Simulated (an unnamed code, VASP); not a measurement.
## Li8Ag5 (I-43m): VASP beside the unnamed code

Aim: how closely do two programs agree when they are given the same cell, functional and k mesh? Of the first pair: The structure shown is the start of the unnamed-code relaxation below; VASP solves that cell, so the two are compared at the walk's first step.

Calculated with the unnamed code; plane waves, with VASP 6.6.1 beside it; LDA.

## 1. Set-up

Symmetry: I-43m, No. 217, cubic system. Conventional cell: a = 9.473 Å, b = 9.473 Å, c = 9.473 Å, α = 90.00°, β = 90.00°, γ = 90.00°. Li has 6 Ag at 2.71 to 3.02 Å and 5 Li at 2.79 to 2.80 Å nearest. Nearest to Li lie 6 Ag at 2.74 to 2.82 Å and 6 Li at 2.79 to 3.06 Å. Ag has 9 Li at 2.72 to 2.82 Å and 3 Ag at 2.88 Å nearest. Nearest to Ag lie 10 Li at 2.71 to 3.02 Å and 3 Ag at 2.76 to 2.88 Å. Farther neighbours are not listed.

## 2. The unnamed code: relaxation, LDA

The unnamed code runs on its default PAW (the set named soft_2) files.

The two programs are compared at the cell with which this relaxation starts, whose forces are those of its first step.

input.yaml reads:

```yaml
crystal:
  lattice:
    - [-4.7363391, 4.7363391, 4.7363391]
    - [4.7363391, -4.7363391, 4.7363391]
    - [4.7363391, 4.7363391, -4.7363391]
  atoms:
    - { symbol: Li, position: [0.37129194, 0.65290887, 0.65290887] }
    - { symbol: Li, position: [0.62870806, 0.28161693, 0.28161693] }
    - { symbol: Li, position: [0.0, 0.34709113, 0.71838307] }
    - { symbol: Li, position: [0.65290887, 0.65290887, 0.37129194] }
    - { symbol: Li, position: [0.0, 0.71838307, 0.34709113] }
    - { symbol: Li, position: [0.28161693, 0.28161693, 0.62870806] }
    - { symbol: Li, position: [0.34709113, 0.71838307, 0.0] }
    - { symbol: Li, position: [0.71838307, 0.34709113, 0.0] }
    - { symbol: Li, position: [0.65290887, 0.37129194, 0.65290887] }
    - { symbol: Li, position: [0.71838307, 0.0, 0.34709113] }
    - { symbol: Li, position: [0.34709113, 0.0, 0.71838307] }
    - { symbol: Li, position: [0.28161693, 0.62870806, 0.28161693] }
    - { symbol: Li, position: [0.77133412, 0.77133412, 0.77133412] }
    - { symbol: Li, position: [0.22866588, 0.0, 0.0] }
    - { symbol: Li, position: [0.0, 0.22866588, 0.0] }
    - { symbol: Li, position: [0.0, 0.0, 0.22866588] }
    - { symbol: Ag, position: [0.34378024, 0.34378024, 0.34378024] }
    - { symbol: Ag, position: [0.65621976, 0.0, 0.0] }
    - { symbol: Ag, position: [0.0, 0.65621976, 0.0] }
    - { symbol: Ag, position: [0.0, 0.0, 0.65621976] }
    - { symbol: Ag, position: [0.64586098, 0.64586098, 0.0] }
    - { symbol: Ag, position: [0.35413902, 0.35413902, 0.0] }
    - { symbol: Ag, position: [0.64586098, 0.0, 0.64586098] }
    - { symbol: Ag, position: [0.35413902, 0.0, 0.35413902] }
    - { symbol: Ag, position: [0.0, 0.64586098, 0.64586098] }
    - { symbol: Ag, position: [0.0, 0.35413902, 0.35413902] }
basis:
  ecutwfc: 420
  xc_grid: 2
hamiltonian:
  xc: lda
kpoints:
  mp_grid: { grid: [6, 6, 6] }
scf:
  occupations: { method: fermi_dirac, width: 0.05 }
  max_iter: 150
output:
  forces: true
  stress: true
relax:
  f_tol: 0.01
  max_steps: 60
  cell: {}
checkpoint:
  write: "../lda.run"
  compress: false
  write_wavefunctions: false
  write_every: 100000
```

Command:

```console
$ dft run input.yaml --threads 4 --pin off --max-ram 5652MiB --backend cpu --events-out ev --progress --plain --runs-dir out
```

Numbers of over 12 decimals in the logs are rounded to 6 here.

Output:

```text
Engine: dft, aarch64-unknown-linux-gnu
Pseudopotentials: kind: paw
Pseudopotential: Li, paw, valence charge 3, recommended cutoff 420 eV (normal), Li.paw
Pseudopotential: Ag, paw, valence charge 19, recommended cutoff 420 eV (normal), Ag.paw
Functional definition: SPW92
  exchange = slater_x
  correlation = pw_c
Crystal: 26 atoms, lattice volume = 424.999 Å³
Basis set: ecut = 420 eV, 8391 PW (Γ), exchange–correlation on 120×120×120 points (8 copies of the dense FFT grid, shifted against one another)
Bands: 145, of which v1, the nominal top of the filled ones, is band 119 counted from 1 (118 counted from 0)
Symmetry: 24 space group operations
Space group: I-43m (ITA 217), of the structure as read, at distance tolerance 7.5e-5 Å
k-points: 16 of 216 (time reversal used)
Non-local potential: Li, projectors of the file, l = 0: 3, l = 1: 2, l = 2: 1
Non-local potential: Ag, projectors of the file, l = 0: 3, l = 1: 2, l = 2: 2, l = 3: 1
PAW form: soft (Blöchl's): semilocal exchange-correlation on the pseudo side does not see the compensation charge
PAW frozen core: Ag, regenerated for the run's functional, and the local potential with it (the file was generated under x = pbe(κ = 0.804, μ = 0.219515), c = pbe(β = 0.066725))
PAW one-centre angular grid: Li, 110 points (default); XC on 64 Gauss nodes
PAW one-centre angular grid: Ag, 590 points (default); XC on 64 Gauss nodes
Initial density: superposition of atomic densities (neutral atoms: chi_scale 0, normalization atom), corrected by the library's trained network
Initial wavefunctions: pseudopotential atomic-orbital guess
Functional: x = slater, c = lda
SCF iter   1: F=—  HF=-77812.945111 eV  |F-HF|=—  |Δ(HF+E_count)|=         —  Δρ=8.10e-3  dr2=1.80e-1  ethr=1.77e-3  ⟨swp⟩=5.5  Hψ=7563  notcnv=0  defer=145
preconditioner: auto → Kerker (q_TF=auto, 2.477 Å⁻¹)  [metal: Δε(μ)=0.021 eV  Ē_g=7.552 eV  σ=0.050 eV  W_gap=0.10  n_scr=86 (ndim 8)  ℏωp=20.2 eV  f_vac=0.000  D(μ)=7.12/eV (n_scr^D=42)]
SCF iter   2: F=—  HF=-77812.835359 eV  |F-HF|=—  |Δ(HF+E_count)|=   1.10e-1  Δρ=3.03e-3  dr2=1.81e-2  ethr=7.57e-5  ⟨swp⟩=2.0  Hψ=4155  notcnv=0  defer=197
SCF iter   3: F=—  HF=-77812.819602 eV  |F-HF|=—  |Δ(HF+E_count)|=   1.58e-2  Δρ=9.80e-4  dr2=4.05e-3  ethr=7.61e-6  ⟨swp⟩=2.0  Hψ=3389  notcnv=0  defer=197
SCF iter   4: F=—  HF=-77812.818699 eV  |F-HF|=—  |Δ(HF+E_count)|=   9.03e-4  Δρ=3.08e-4  dr2=1.10e-3  ethr=1.70e-6  ⟨swp⟩=2.4  Hψ=3461  notcnv=0  defer=197
SCF iter   5: F=—  HF=-77812.818487 eV  |F-HF|=—  |Δ(HF+E_count)|=   2.12e-4  Δρ=9.33e-5  dr2=4.10e-5  ethr=4.63e-7  ⟨swp⟩=2.0  Hψ=3100  notcnv=0  defer=197
SCF iter   6: F=—  HF=-77812.818346 eV  |F-HF|=—  |Δ(HF+E_count)|=   1.42e-4  Δρ=1.60e-5  dr2=1.73e-6  ethr=1.72e-8  ⟨swp⟩=2.0  Hψ=3133  notcnv=0  defer=197
SCF iter   7: F=—  HF=-77812.818346 eV  |F-HF|=—  |Δ(HF+E_count)|=   4.09e-8  Δρ=1.05e-5  dr2=5.82e-7  ethr=7.28e-10  ⟨swp⟩=2.1  Hψ=3135  notcnv=0  defer=197
SCF iter   8: F=-77812.818346 eV  HF=-77812.818346 eV  |F-HF|=6.11e-8  |Δ(HF+E_count)|=   1.14e-7  Δρ=3.82e-6  dr2=8.63e-8  ethr=4.20e-11  ⟨swp⟩=2.1  Hψ=8160  notcnv=0
SCF 1 converged in 8 iterations: F = -77812.818346 eV  dr2 = 8.63e-8
  greatest PAW one-centre occupation: 1.003 electrons in one spin orbital (limit 2), on the Ag atom at site 19 (counted from 0), in its partial waves of l = 0
relax step   1: F+E_penalty+E_count = -77812.81834562 eV  Δ(F+E_penalty+E_count) = +0.000e0 eV  max|allowed force component| = 4.442e-2 eV/Å  Δτ_max = 0.0000 Å  P = -2.976 GPa  Ω = 424.999 Å³  (8 SCF iters, dr2 threshold 1.00e-7 eV, accepted)
[...]
relax step   5: F+E_penalty+E_count = -77813.11624086 eV  Δ(F+E_penalty+E_count) = -3.379e-4 eV  max|allowed force component| = 8.045e-4 eV/Å  Δτ_max = 0.0055 Å  P = -0.001 GPa  Ω = 395.018 Å³  energy of the carried Pulay correction = +1.939e-3 eV  (7 SCF iters, dr2 threshold 8.32e-9 eV, accepted)
[...]
relax step   6: F+E_penalty+E_count = -77813.11377023 eV  Δ(F+E_penalty+E_count) = +2.471e-3 eV  max|allowed force component| = 8.071e-4 eV/Å  Δτ_max = 0.0000 Å  P = +0.004 GPa  Ω = 395.018 Å³  stress off target by 3.52e-3 GPa  SCF on the basis re-selected at this cell (its energy is not comparable with the rows above)  (5 SCF iters)
basis re-selected at this cell: Δ(F+E_penalty+E_count) = +2.471e-3 eV, ΔP = +0.004 GPa vs the last step (what re-selecting the basis moved, of the pressure what is left beyond the Pulay correction that the steps carried, after the strain that the cell walked since its last selection, with what the two solves' SCF thresholds leave and, on support functions, any second-order correction that the steps lacked; it is no measure of the basis error at this ecutwfc). The dense FFT grid was sized anew with the basis: this SCF ran on 54×54×54 points, the steps before it on 60×60×60, so part of this shift can come from that change (see relax.cell in the input reference). [rest of the remark cut]
SCF converged after 5 iterations
Free energy (F): -77813.113770 eV
Harris-Foulkes:  -77813.113770 eV  (|F-HF|=1.02e-10)
Internal energy: -77813.057073 eV  (E = F + TS)
E sigma→0 (E₀):  -77813.085422 eV
Entropy (-TS):   -0.056697 eV (-2.181 meV/atom)
Fermi energy:    8.679904 eV
--- Per-component energies (eV) ---
  E_band       = -5107.474262
  E_kinetic    = 5642.080345
  E_local      = -34523.184403  (includes V_loc(G=0)·N_el)
  E_nonlocal   = 322.812396
  E_hartree    = 15166.700718
  E_xc         = -2013.331723
  E_vxc        = -2576.110258  (∫ρ·V_xc dr)
  E_paw        = -37991.914752  (= ΣΔE_a)
  E_vpaw       = -4306.477423  (= ΣTr[D̂ρ^β])
  E_aug_tail   = 0.002782  (compensation charges beyond the density's cutoff)
  E_ewald      = -24423.470510
  E_core_change = 7.248075  (= ΣΔE_core)
  E_smearing   = -0.056697  (= −TS)
  E_closure    = -0.000000  (closes the sum)
  Σ components = -77813.113770   (vs F -77813.113770, Δ=0.00e0)
--- Forces (eV/Å), atoms counted from 1 ---
  atom   1  Li    -0.00080708     0.00001431     0.00001431
  atom   2  Li    -0.00080708    -0.00001431    -0.00001431
  atom   3  Li     0.00080708     0.00001431    -0.00001431
  atom   4  Li     0.00001431     0.00001431    -0.00080708
  atom   5  Li     0.00080708    -0.00001431     0.00001431
  atom   6  Li    -0.00001431    -0.00001431    -0.00080708
  atom   7  Li     0.00001431    -0.00001431     0.00080708
  atom   8  Li    -0.00001431     0.00001431     0.00080708
  atom   9  Li     0.00001431    -0.00080708     0.00001431
  atom  10  Li    -0.00001431     0.00080708     0.00001431
  atom  11  Li     0.00001431     0.00080708    -0.00001431
  atom  12  Li    -0.00001431    -0.00080708    -0.00001431
  atom  13  Li    -0.00026616    -0.00026616    -0.00026616
  atom  14  Li    -0.00026616     0.00026616     0.00026616
  atom  15  Li     0.00026616    -0.00026616     0.00026616
  atom  16  Li     0.00026616     0.00026616    -0.00026616
  atom  17  Ag     0.00026906     0.00026906     0.00026906
  atom  18  Ag     0.00026906    -0.00026906    -0.00026906
  atom  19  Ag    -0.00026906     0.00026906    -0.00026906
  atom  20  Ag    -0.00026906    -0.00026906     0.00026906
  atom  21  Ag     0.00000000    -0.00000000    -0.00054109
  atom  22  Ag    -0.00000000    -0.00000000     0.00054109
  atom  23  Ag     0.00000000    -0.00054109     0.00000000
  atom  24  Ag     0.00000000     0.00054109     0.00000000
  atom  25  Ag    -0.00054109    -0.00000000    -0.00000000
  atom  26  Ag     0.00054109    -0.00000000    -0.00000000
  max |Σ_I F_I| component: 2.80e-17 eV/Å
--- Stress (GPa, compression-positive) ---
        0.003515      -0.000000       0.000000
        0.000000       0.003515      -0.000000
        0.000000      -0.000000       0.003515
  P = ⅓ Tr σ = 0.0035 GPa (0.035 kbar)
--- Relaxed structure (5 steps of the walk, 5 accepted, 1 SCFs on fresh bases) ---
  F+E_penalty+E_count = -77813.11377023 eV   max|allowed force component| = 8.071e-4 eV/Å   (the final SCF, on the basis selected at the relaxed cell)
  cell:  # Å, volume = 395.0184 Å³
    - [-4.622239, 4.622239, 4.622239]
    - [4.622239, -4.622239, 4.622239]
    - [4.622239, 4.622239, -4.622239]
  atoms:
    - { symbol: Li, position: [0.370944, 0.654358, 0.654358] }
    - { symbol: Li, position: [0.629056, 0.283414, 0.283414] }
    - { symbol: Li, position: [0.0, 0.345642, 0.716586] }
    - { symbol: Li, position: [0.654358, 0.654358, 0.370944] }
    - { symbol: Li, position: [0.0, 0.716586, 0.345642] }
    - { symbol: Li, position: [0.283414, 0.283414, 0.629056] }
    - { symbol: Li, position: [0.345642, 0.716586, 0.0] }
    - { symbol: Li, position: [0.716586, 0.345642, 0.0] }
    - { symbol: Li, position: [0.654358, 0.370944, 0.654358] }
    - { symbol: Li, position: [0.716586, 0.0, 0.345642] }
    - { symbol: Li, position: [0.345642, 0.0, 0.716586] }
    - { symbol: Li, position: [0.283414, 0.629056, 0.283414] }
    - { symbol: Li, position: [0.771650, 0.771650, 0.771650] }
    - { symbol: Li, position: [0.228350, -1.3877787807814457e-17, -1.3877787807814457e-17] }
    - { symbol: Li, position: [-1.3877787807814457e-17, 0.228350, 0.0] }
    - { symbol: Li, position: [1.3877787807814457e-17, 0.0, 0.228350] }
    - { symbol: Ag, position: [0.345878, 0.345878, 0.345878] }
    - { symbol: Ag, position: [0.654122, 0.0, 0.0] }
    - { symbol: Ag, position: [0.0, 0.654122, 0.0] }
    - { symbol: Ag, position: [0.0, 0.0, 0.654122] }
    - { symbol: Ag, position: [0.646267, 0.646267, 0] }
    - { symbol: Ag, position: [0.353733, 0.353733, 0] }
    - { symbol: Ag, position: [0.646267, 1.0212971644339645e-19, 0.646267] }
    - { symbol: Ag, position: [0.353733, 1.0212971644339638e-19, 0.353733] }
    - { symbol: Ag, position: [-1.0389057362345344e-19, 0.646267, 0.646267] }
    - { symbol: Ag, position: [-1.0389057362345303e-19, 0.353733, 0.353733] }
```

The job ended after 2.2 min (4 threads of Arm Neoverse V2, shared host).

Reading the cycles: dr2 is the Hartree energy of the density residual (eV), the measure of convergence; HF is the Harris–Foulkes estimate of the energy, which meets the free energy F at convergence.

(Continued in part 2 of 3.)

[Lines on the potential files, build, host, timing and source positions are cut from VASP's logs without a mark.]

[Logs are printed without paths, hosts, clocks, repeated set-up lines and the standing remarks that a program may print on its own settings, such as how far it seeks lower states.]

[Hosts, paths, dates, database ids (printed as entryN), source tags and the programs' standing remarks are cut or masked in the printed files.]

[VASP runs that did not converge can be left out without a line of their own.]
